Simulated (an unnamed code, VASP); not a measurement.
# ZnF2 in two plane-wave programs

Aim: how closely do two programs agree when they are given the same cell, functional and k mesh? The two relaxations start from unlike cells of this crystal (the structure described is the unnamed code's start), so only their ends are compared.

Program: the unnamed code. Level of theory: plane waves, with VASP 6.6.1 beside it; LDA, PBE and RPBE. Results are calculated unless marked as measured.

## (1) The starting structure

The structure is tetragonal, space group P4_2/mnm (No. 136). The conventional cell has a = 4.704 Å, b = 4.704 Å, c = 3.134 Å, α = 90.00°, β = 90.00°, γ = 90.00°. Zn has 6 F at 2.02 to 2.04 Å nearest. Nearest to F lie 3 Zn at 2.02 to 2.04 Å. Farther neighbours and most contacts between anions are not listed.

Coordinates:

```xyz
6
Lattice="4.7038 0.0000 0.0000 0.0000 4.7038 0.0000 0.0000 0.0000 3.1336" Properties=species:S:1:pos:R:3 pbc="T T T"
Zn    0.0000    0.0000    0.0000
Zn    2.3519    2.3519    1.5668
F     1.4276    1.4276    0.0000
F     0.9243    3.7795    1.5668
F     3.2762    3.2762    0.0000
F     3.7795    0.9243    1.5668
```

## (2) VASP: relaxation of cell and atoms, LDA

The relaxed volume is the usual yardstick between codes: in a stiff, nearly cubic crystal its relative difference is about their pressure difference at one cell divided by the bulk modulus.

Lines of VASP's logs that name or quote its potential files are left out.

Contents of INCAR:

```
SYSTEM = ZnF2
PREC = Accurate
ENCUT = 600
EDIFF = 1E-07
NELM = 120
ISMEAR = -1
SIGMA = 0.05
LREAL = .FALSE.
ALGO = Normal
GGA = CA
NBANDS = 32
LORBIT = 11
LWAVE = .FALSE.
LCHARG = .FALSE.
ISIF = 3
IBRION = 2
NSW = 80
EDIFFG = -0.005
LASPH = .TRUE.
GGA_COMPAT = .FALSE.
NELMIN = 4
EFERMI = MIDGAP
KPAR = 2
```

Contents of POSCAR:

```
ZnF2
1.0
    4.6333774816      0.0000000000      0.0000000000
    0.0000000000      4.6333774816      0.0000000000
    0.0000000000      0.0000000000      3.0962941885
Zn F
2 4
Direct
    0.0000000000      0.0000000000      0.0000000000
    0.5000000000      0.5000000000      0.5000000000
    0.3031999336      0.3031999336      0.0000000000
    0.1968000664      0.8031999336      0.5000000000
    0.6968000664      0.6968000664      0.0000000000
    0.8031999336      0.1968000664      0.5000000000
```

Contents of KPOINTS:

```
Automatic mesh
0
Gamma
6 6 9
0 0 0
```

PAW data sets: Zn and F (LDA family, release 64).

Launch:

```
$ mpirun -np 2 vasp_std
```

Numbers of over 12 decimals in the logs are rounded to 6 here.

The program printed:

```text
[banner, memory and clock lines left out]
running    2 mpi-ranks, on    1 nodes
 distrk:  each k-point on    1 cores,    2 groups
 distr:  one band on    1 cores,    1 groups

 POSCAR found type information on POSCAR ZnF
 POSCAR found :  2 types and       6 ions
 LDA part: xc-table for (Slater(with rela. corr.)+CA(PZ))
 , standard interpolation
 POSCAR, INCAR and KPOINTS ok, starting setup
 FFT: planning ... GRIDC
 FFT: planning ... GRID_SOFT
 FFT: planning ... GRID
 WAVECAR not read
 entering main loop
       N       E                     dE             d eps       ncg     rms          rms(c)
DAV:   1     0.629145979880E+03    0.62915E+03   -0.30140E+04  3232   0.250E+03
DAV:   2     0.414985040759E+02   -0.58765E+03   -0.56051E+03  3488   0.574E+02
DAV:   3    -0.279026187156E+02   -0.69401E+02   -0.68728E+02  3600   0.200E+02
DAV:   4    -0.294903091500E+02   -0.15877E+01   -0.15856E+01  3832   0.323E+01
DAV:   5    -0.295037186765E+02   -0.13410E-01   -0.13409E-01  3544   0.295E+00    0.148E+01
DAV:   6    -0.270353216779E+02    0.24684E+01   -0.66264E+00  5168   0.445E+01    0.937E+00
DAV:   7    -0.270986966616E+02   -0.63375E-01   -0.18819E+00  3256   0.987E+00    0.557E+00
DAV:   8    -0.270913146522E+02    0.73820E-02   -0.57658E-01  5032   0.150E+01    0.164E+00
DAV:   9    -0.270411611238E+02    0.50154E-01   -0.18547E-01  5336   0.137E+01    0.213E-01
DAV:  10    -0.270448991920E+02   -0.37381E-02   -0.40150E-02  3600   0.168E+00    0.185E-01
DAV:  11    -0.270443544055E+02    0.54479E-03   -0.21105E-03  4952   0.102E+00    0.405E-02
DAV:  12    -0.270443954160E+02   -0.41010E-04   -0.50349E-04  3544   0.198E-01    0.193E-02
DAV:  13    -0.270443873182E+02    0.80977E-05   -0.45875E-05  3784   0.199E-01    0.595E-03
DAV:  14    -0.270443876785E+02   -0.36030E-06   -0.50886E-06  4672   0.520E-02    0.576E-03
DAV:  15    -0.270443871514E+02    0.52711E-06   -0.27557E-06  4224   0.589E-02    0.238E-03
DAV:  16    -0.270443871314E+02    0.20079E-07   -0.10027E-06  3648   0.703E-03    0.440E-04
DAV:  17    -0.270443871291E+02    0.22210E-08   -0.14691E-08  1928   0.241E-03
   1 F= -.27044387E+02 E0= -.27044387E+02  d E =-.270444E+02
 curvature:   0.00 expect dE= 0.000E+00 dE for cont linesearch  0.000E+00
 trial: gam= 0.00000 g(F)=  0.901E-06 g(S)=  0.125E-04 ort = 0.000E+00 (trialstep = 0.100E+01)
 search vector abs. value=  0.134E-04
 bond charge predicted
       N       E                     dE             d eps       ncg     rms          rms(c)
DAV:   1    -0.270445503832E+02   -0.16325E-03   -0.29580E-03  3928   0.736E-01    0.966E-02
DAV:   2    -0.270444109625E+02    0.13942E-03   -0.53128E-04  3856   0.268E-01    0.298E-02
DAV:   3    -0.270443994962E+02    0.11466E-04   -0.15626E-05  3896   0.123E-01    0.161E-02
DAV:   4    -0.270443956566E+02    0.38396E-05   -0.67648E-06  5208   0.466E-02    0.318E-03
DAV:   5    -0.270443956593E+02   -0.26448E-08   -0.15019E-06  3776   0.161E-02    0.789E-04
DAV:   6    -0.270443956581E+02    0.12187E-08   -0.61082E-08  1808   0.669E-03
   2 F= -.27044396E+02 E0= -.27044396E+02  d E =-.852893E-05
 trial-energy change:   -0.000009  1 .order   -0.000007   -0.000013   -0.000000
 step:   1.0186(harm=  1.0328)  dis= 0.00008  next Energy=   -27.044396 (dE=-0.853E-05)
 reached required accuracy - stopping structural energy minimisation
```

OUTCAR, selected parts (step 2):

```text
ion  position               nearest neighbor table
   1  0.000  0.000  0.000-   3 1.99   5 1.99   4 2.01   6 2.01   4 2.01   6 2.01
   2  0.500  0.500  0.500-   4 1.99   6 1.99   5 2.01   3 2.01   3 2.01   5 2.01
   3  0.303  0.303  0.000-   1 1.99   2 2.01   2 2.01
   4  0.197  0.803  0.500-   2 1.99   1 2.01   1 2.01
   5  0.697  0.697  0.000-   1 1.99   2 2.01   2 2.01
   6  0.803  0.197  0.500-   2 1.99   1 2.01   1 2.01

  LATTYP: Found a simple tetragonal cell.
 ALAT       =     4.6333774816
 C/A-ratio  =     0.6682585653

 Subroutine GETGRP returns: Found 16 space group operations
 (whereof  8 operations were pure point group operations)

The static configuration has the point symmetry D_2h.
 The point group associated with its full space group is D_4h.

 Found     50 irreducible k-points:

   k-points           NKPTS =     50   k-points in BZ     NKDIM =     50   number of bands    NBANDS=     32

   dimension x,y,z NGX =    40 NGY =   40 NGZ =   28
   dimension x,y,z NGXF=    80 NGYF=   80 NGZF=   56

   ENCUT  =  600.0 eV  44.10 Ry    6.64 a.u.   9.25  9.25  6.18*2*pi/ulx,y,z

   NELECT =      52.0000    total number of electrons

 k-points in reciprocal lattice and weights: Automatic mesh
   0.00000000  0.00000000  0.00000000       0.003
   0.16666667  0.00000000  0.00000000       0.012
   0.33333333  0.00000000  0.00000000       0.012
   0.50000000  0.00000000  0.00000000       0.006
   0.16666667  0.16666667  0.00000000       0.012
   0.33333333  0.16666667  0.00000000       0.025
   0.50000000  0.16666667  0.00000000       0.012
   0.33333333  0.33333333  0.00000000       0.012
   0.50000000  0.33333333  0.00000000       0.012
[...]
0.50000000  0.33333333  0.44444444       0.025
   0.50000000  0.50000000  0.44444444       0.006

 average (electrostatic) potential at core
       1 -37.7221       2 -37.7221       3 -78.3984       4 -78.3984       5 -78.3984
       6 -78.3984

 E-fermi :   0.6326

 k-point     1 :       0.0000    0.0000    0.0000
  band No.  band energies     occupation
    ...
     22      -2.7976      2.00000
     23      -2.4163      2.00000
     24      -1.4546      2.00000
     25      -1.4546      2.00000
     26      -1.0613      2.00000
     27       2.3266      0.00000
     28       8.3089      0.00000
     29       8.3089      0.00000
     30       8.3584      0.00000
     31      12.1206      0.00000
    ...

 k-point     2 :       0.1667    0.0000    0.0000
  band No.  band energies     occupation
    ...
     22      -2.6289      2.00000
     23      -2.4849      2.00000
     24      -1.4864      2.00000
     25      -1.4728      2.00000
     26      -1.1270      2.00000
     27       2.7429      0.00000
     28       7.4068      0.00000
     29       8.4597      0.00000
     30       8.9989      0.00000
     31      11.9387      0.00000
    ...

 k-point     3 :       0.3333    0.0000    0.0000
  band No.  band energies     occupation
    ...
     22      -2.6632      2.00000
     23      -2.2227      2.00000
     24      -1.5419      2.00000
     25      -1.5170      2.00000
     26      -1.3621      2.00000
     27       3.7566      0.00000
     28       6.2722      0.00000
     29       8.8527      0.00000
     30       9.3283      0.00000
     31      11.7105      0.00000
    ...

  Total       -0.0043474     -0.0043474      0.0021292      0.0000000      0.0000000      0.0000000
  in kB       -0.1047311     -0.1047311      0.0512929      0.0000000      0.0000000      0.0000000
  external PRESSURE =      -0.0527231 kB  Pullay stress =       0.0000000 kB

  energy-cutoff  :      600.00
  volume of cell :       66.51
      direct lattice vectors                 reciprocal lattice vectors
     4.633954245  0.000000000  0.000000000     0.215798419  0.000000000  0.000000000
    -0.000000000  4.633954245  0.000000000    -0.000000000  0.215798419  0.000000000
     0.000000000  0.000000000  3.097110266     0.000000000  0.000000000  0.322881626

 POSITION                                       TOTAL-FORCE (eV/Angst)
 -----------------------------------------------------------------------------------
      4.63395      4.63395      0.00000         0.000000      0.000000     -0.000000
      2.31698      2.31698      1.54856         0.000000      0.000000     -0.000000
      1.40509      1.40509      0.00000         0.001606      0.001606      0.000000
      0.91189      3.72207      1.54856        -0.001606      0.001606      0.000000
      3.22887      3.22887      3.09711        -0.001606     -0.001606     -0.000000
      3.72207      0.91189      1.54856         0.001606     -0.001606     -0.000000
 -----------------------------------------------------------------------------------
    total drift:                               -0.000000      0.000000     -0.000000

  FREE ENERGIE OF THE ION-ELECTRON SYSTEM (eV)
  ---------------------------------------------------
  free  energy   TOTEN  =       -27.0443956581 eV

  energy  without entropy=      -27.0443956581  energy(sigma->0) =      -27.04439566

 reached required accuracy - stopping structural energy minimisation

 total charge
# of ion       s       p       d       tot
------------------------------------------
    1        0.359   0.402   9.967  10.728
    2        0.359   0.402   9.967  10.728
    3        1.722   4.351   0.000   6.073
    4        1.722   4.351   0.000   6.073
    5        1.722   4.351   0.000   6.073
    6        1.722   4.351   0.000   6.073
--------------------------------------------------
tot          7.607  18.208  19.933  45.747

[... 3 further parts left out ...]
```

CONTCAR:

```
ZnF2
   1.00000000000000
     4.6339542451852411    0.0000000000000000    0.0000000000000000
    -0.0000000000000000    4.6339542451852411    0.0000000000000000
     0.0000000000000000    0.0000000000000000    3.0971102659758705
  Zn              F
     2     4
Direct
     1.0000000000000000    1.0000000000000000    0.0000000000000000
     0.5000000000000000    0.5000000000000000    0.5000000000000000
     0.3032158411265715    0.3032158411265715    0.0000000000000000
     0.1967841588734285    0.8032158411265715    0.5000000000000000
     0.6967841588734285    0.6967841588734285    1.0000000000000000
     0.8032158411265715    0.1967841588734285    0.5000000000000000
```

## (3) the unnamed code: relaxation of cell and atoms, LDA

The unnamed code runs on its PAW soft_1 files.

Its own start cell and the same functional (in two slightly different forms), mesh and smearing now go to the unnamed code, which takes its cutoff from its data sets.

Contents of input.yaml:

```yaml
crystal:
  lattice:
    - [4.7038, 0.0, 0.0]
    - [0.0, 4.7038, 0.0]
    - [0.0, 0.0, 3.1336]
  atoms:
    - { symbol: Zn, position: [0.0, 0.0, 0.0] }
    - { symbol: Zn, position: [0.5, 0.5, 0.5] }
    - { symbol: F, position: [0.3035, 0.3035, 0.0] }
    - { symbol: F, position: [0.1965, 0.8035, 0.5] }
    - { symbol: F, position: [0.6965, 0.6965, 0.0] }
    - { symbol: F, position: [0.8035, 0.1965, 0.5] }
kpoints:
  mp_grid: { grid: [6, 6, 9] }
scf:
  occupations: { method: fermi_dirac, width: 0.05 }
hamiltonian:
  xc: lda
  pseudopotentials: { kind: paw, paw: { folder: soft_1 }, xc_functional: pbe }
relax:
  f_tol: 0.01
  max_steps: 60
  cell: { stress_tol: 0.02 }
output:
  forces: true
  stress: true
```

Launch:

```
$ dft run input.yaml --threads 4 --pin off --max-ram 10240MiB --backend cpu --events-out ev --progress --plain --runs-dir out
```

The program printed:

```text
Engine: dft, aarch64-unknown-linux-gnu
Pseudopotentials: kind: paw
Pseudopotential: Zn, paw, valence charge 12, recommended cutoff 420 eV (normal), soft_1/Zn.paw
Pseudopotential: F, paw, valence charge 7, recommended cutoff 420 eV (normal), soft_1/F.paw
Functional definition: SPW92
  exchange = slater_x
  correlation = pw_c
Crystal: 6 atoms, lattice volume = 69.333 Å³
Basis set: ecut = 420 eV, 1379 PW (Γ)
Bands: 32, of which v1, the nominal top of the filled ones, is band 26 counted from 1 (25 counted from 0)
Symmetry: 16 space group operations
Space group: P42/mnm (ITA 136), of the structure as read, at distance tolerance 4.1e-5 Å
k-points: 50 of 324
Non-local potential: Zn, projectors of the file, l = 0: 2, l = 1: 2, l = 2: 3, l = 3: 1
Non-local potential: F, projectors of the file, l = 0: 2, l = 1: 2, l = 2: 1
PAW form: soft (Blöchl's): semilocal exchange-correlation on the pseudo side does not see the compensation charge
PAW frozen core: Zn, regenerated for the run's functional, and the local potential with it (the file was generated under x = pbe(κ = 0.804, μ = 0.219515), c = pbe(β = 0.066725))
PAW frozen core: F, regenerated for the run's functional, and the local potential with it (the file was generated under x = pbe(κ = 0.804, μ = 0.219515), c = pbe(β = 0.066725))
PAW one-centre angular grid: Zn, 590 points (default); XC on 64 Gauss nodes
PAW one-centre angular grid: F, 110 points (default); XC on 64 Gauss nodes
Initial density: superposition of atomic densities (chi_scale 0.1, normalization cell, long waves kept (reshape's long-wave potential 0.02 eV rms))
Initial wavefunctions: pseudopotential atomic-orbital guess
Functional: x = slater, c = lda
SCF iter   1: F=—  HF=-9677.306351 eV  |F-HF|=—  |Δ(HF+E_count)|=         —  Δρ=2.11e-1  dr2=1.93e1  ethr=3.10e-3  ⟨swp⟩=6.1  Hψ=7029  notcnv=0
preconditioner: auto → Resta (q_TF=auto, 2.601 Å⁻¹)  ε∞=4.4  [insulator: Δε(μ)=2.379 eV  Ē_g=17.520 eV  σ=0.050 eV  W_gap=1.00  n_scr=18 (ndim 8)  ℏωp=32.2 eV  f_vac=0.067  D(μ)=0.00/eV (n_scr^D=0)  ε∞_Penn≈4.4]
SCF iter   2: F=—  HF=-9670.929279 eV  |F-HF|=—  |Δ(HF+E_count)|=    6.38e0  Δρ=4.41e-2  dr2=9.16e-1  ethr=3.10e-3  ⟨swp⟩=3.0  Hψ=4479  notcnv=0  defer=89
SCF iter   3: F=—  HF=-9670.326493 eV  |F-HF|=—  |Δ(HF+E_count)|=   6.03e-1  Δρ=2.50e-2  dr2=4.30e-1  ethr=1.76e-3  ⟨swp⟩=2.1  Hψ=3334  notcnv=0  defer=90
SCF iter   4: F=—  HF=-9670.233388 eV  |F-HF|=—  |Δ(HF+E_count)|=   9.31e-2  Δρ=8.28e-3  dr2=3.96e-2  ethr=8.27e-4  ⟨swp⟩=2.9  Hψ=2979  notcnv=0  defer=90
SCF iter   5: F=—  HF=-9670.250952 eV  |F-HF|=—  |Δ(HF+E_count)|=   1.76e-2  Δρ=8.36e-3  dr2=3.00e-2  ethr=7.62e-5  ⟨swp⟩=2.0  Hψ=3279  notcnv=0  defer=91
SCF iter   6: F=—  HF=-9670.244642 eV  |F-HF|=—  |Δ(HF+E_count)|=   6.31e-3  Δρ=2.11e-3  dr2=2.07e-3  ethr=5.77e-5  ⟨swp⟩=2.0  Hψ=2845  notcnv=0  defer=91
SCF iter   7: F=—  HF=-9670.243955 eV  |F-HF|=—  |Δ(HF+E_count)|=   6.87e-4  Δρ=2.16e-4  dr2=3.93e-5  ethr=3.97e-6  ⟨swp⟩=2.0  Hψ=2609  notcnv=0  defer=91
SCF iter   8: F=—  HF=-9670.243958 eV  |F-HF|=—  |Δ(HF+E_count)|=   2.32e-6  Δρ=3.57e-5  dr2=1.08e-6  ethr=7.56e-8  ⟨swp⟩=2.0  Hψ=2809  notcnv=0  defer=91
SCF iter   9: F=-9670.243958 eV  HF=-9670.243958 eV  |F-HF|=2.44e-8  |Δ(HF+E_count)|=   8.83e-8  Δρ=1.11e-5  dr2=5.45e-8  ethr=1.92e-10  ⟨swp⟩=4.9  Hψ=6303  notcnv=0
SCF 1 converged in 9 iterations: F = -9670.243958 eV  dr2 = 5.45e-8
  greatest PAW one-centre occupation: 0.996 electrons in one spin orbital (limit 2), on the Zn atom at site 0 (counted from 0), in its partial waves of l = 2
relax step   1: F+E_penalty+E_count = -9670.24395761 eV  Δ(F+E_penalty+E_count) = +0.000e0 eV  max|allowed force component| = 4.422e-2 eV/Å  Δτ_max = 0.0000 Å  P = -5.558 GPa  Ω = 69.333 Å³  (9 SCF iters, dr2 threshold 1.00e-7 eV, accepted)
[...]
relax step   4: F+E_penalty+E_count = -9670.31126305 eV  Δ(F+E_penalty+E_count) = +3.632e-4 eV  max|allowed force component| = 1.445e-3 eV/Å  Δτ_max = 0.0011 Å  P = -0.002 GPa  Ω = 66.352 Å³  energy of the carried Pulay correction = +1.389e-2 eV  (5 SCF iters, dr2 threshold 1.33e-7 eV, accepted)
[...]
relax step   5: F+E_penalty+E_count = -9670.30012027 eV  Δ(F+E_penalty+E_count) = +1.114e-2 eV  max|allowed force component| = 1.367e-3 eV/Å  Δτ_max = 0.0000 Å  P = -0.284 GPa  Ω = 66.352 Å³  stress off target by 2.86e-1 GPa  SCF on the basis re-selected at this cell (its energy is not comparable with the rows above)  (7 SCF iters)
[...]
relax step   6: F+E_penalty+E_count = -9670.30089934 eV  Δ(F+E_penalty+E_count) = -7.791e-4 eV  max|allowed force component| = 2.584e-5 eV/Å  Δτ_max = 0.0001 Å  P = -0.001 GPa  Ω = 66.213 Å³  energy of the carried Pulay correction = +6.547e-4 eV  (5 SCF iters, dr2 threshold 2.05e-7 eV, accepted)
[...]
relax step   7: F+E_penalty+E_count = -9670.30040922 eV  Δ(F+E_penalty+E_count) = +4.901e-4 eV  max|allowed force component| = 2.195e-5 eV/Å  Δτ_max = 0.0000 Å  P = -0.012 GPa  Ω = 66.213 Å³  stress off target by 1.99e-2 GPa  SCF on the basis re-selected at this cell (its energy is not comparable with the rows above)  (6 SCF iters)
basis re-selected at this cell: Δ(F+E_penalty+E_count) = +4.901e-4 eV, ΔP = -0.011 GPa vs the last step (what re-selecting the basis moved, of the pressure what is left beyond the Pulay correction that the steps carried, after the strain that the cell walked since its last selection, with what the two solves' SCF thresholds leave and, on support functions, any second-order correction that the steps lacked; it is no m [...]
SCF converged after 6 iterations
Free energy (F): -9670.300409 eV
Harris-Foulkes:  -9670.300409 eV  (|F-HF|=1.82e-12)
Internal energy: -9670.300409 eV  (E = F + TS)
E sigma→0 (E₀):  -9670.300409 eV
Fermi energy:    5.774887 eV
--- Per-component energies (eV) ---
  E_band       = -100.057491
  E_kinetic    = 1079.231150
  E_local      = -6126.645336  (includes V_loc(G=0)·N_el)
  E_nonlocal   = 2021.070814
  E_hartree    = 2285.604918
  E_xc         = -453.777938
  E_vxc        = -489.793292  (∫ρ·V_xc dr)
  E_paw        = -4427.909144  (= ΣΔE_a)
  E_vpaw       = -1155.133018  (= ΣTr[D̂ρ^β])
  E_aug_tail   = 0.002409  (compensation charges beyond the density's cutoff)
  E_ewald      = -4051.444576
  E_core_change = 3.567294  (= ΣΔE_core)
  E_smearing   = -0.000000  (= −TS)
  E_closure    = 0.000000  (closes the sum)
  Σ components = -9670.300409   (vs F -9670.300409, Δ=0.00e0)
--- Forces (eV/Å), atoms counted from 1 ---
  atom   1  Zn     0.00000000    -0.00000000     0.00000000
  atom   2  Zn     0.00000000    -0.00000000     0.00000000
  atom   3  F      0.00002195     0.00002195    -0.00000000
  atom   4  F     -0.00002195     0.00002195    -0.00000000
  atom   5  F     -0.00002195    -0.00002195     0.00000000
  atom   6  F      0.00002195    -0.00002195     0.00000000
  max |Σ_I F_I| component: 7.59e-19 eV/Å
--- Stress (GPa, compression-positive) ---
       -0.019927       0.000000       0.000000
        0.000000      -0.019927       0.000000
        0.000000       0.000000       0.004611
  P = ⅓ Tr σ = -0.0117 GPa (-0.117 kbar)
--- Relaxed structure (5 steps of the walk, 5 accepted, 2 SCFs on fresh bases) ---
  F+E_penalty+E_count = -9670.30040922 eV   max|allowed force component| = 2.195e-5 eV/Å   (the final SCF, on the basis selected at the relaxed cell)
  cell:  # Å, volume = 66.2132 Å³
    - [4.630764, 0, 0.0]
    - [0.0, 4.630764, 0.0]
    - [0.0, 0.0, 3.087731]
  atoms:
    - { symbol: Zn, position: [0, 0, 0.0] }
    - { symbol: Zn, position: [0.5, 0.5, 0.500000] }
    - { symbol: F, position: [0.303287, 0.303287, 0.0] }
    - { symbol: F, position: [0.196713, 0.803287, 0.500000] }
    - { symbol: F, position: [0.696713, 0.696713, 0.0] }
    - { symbol: F, position: [0.803287, 0.196713, 0.500000] }
```

Elapsed: 9.8 s, on 4 threads of Arm Neoverse V2, shared host; peak memory 0.41 GiB.

In the SCF lines HF is the Harris–Foulkes energy and dr2 the Hartree energy of the density residual, in eV; the loop may stop once dr2 is under the threshold and the program's other checks hold. Hψ counts applications of the Hamiltonian.

## (4) Side by side

Known differences besides the potentials themselves: the two LDA forms differ slightly; the cutoff is 420 eV in the unnamed code and 600 eV in VASP; VASP's log shows a relativistic correction to its local exchange, the unnamed code's none; the unnamed code adds a Pulay correction to the stress that steers its cell, VASP none. Total energies have different zeros and are not compared.

Both answers:

| quantity | unnamed code | VASP | difference |
| --- | --- | --- | --- |
| volume (Å³) | 66.21 | 66.51 | -0.44 % |
| edge a after relaxation, in the typed setting (Å) | 4.631 | 4.634 | -0.07 % |
| edge c after relaxation, in the typed setting (Å) | 3.088 | 3.097 | -0.30 % |

[end of part 1 of 2]

[Lines on the potential files, build, host, timing and source positions are cut from VASP's logs without a mark.]

[Logs are printed without paths, hosts, clocks, repeated set-up lines and the standing remarks that a program may print on its own settings, such as how far it seeks lower states.]

[Hosts, paths, dates, database ids (printed as entryN), source tags and the programs' standing remarks are cut or masked in the printed files.]

[VASP runs that did not converge can be left out without a line of their own.]
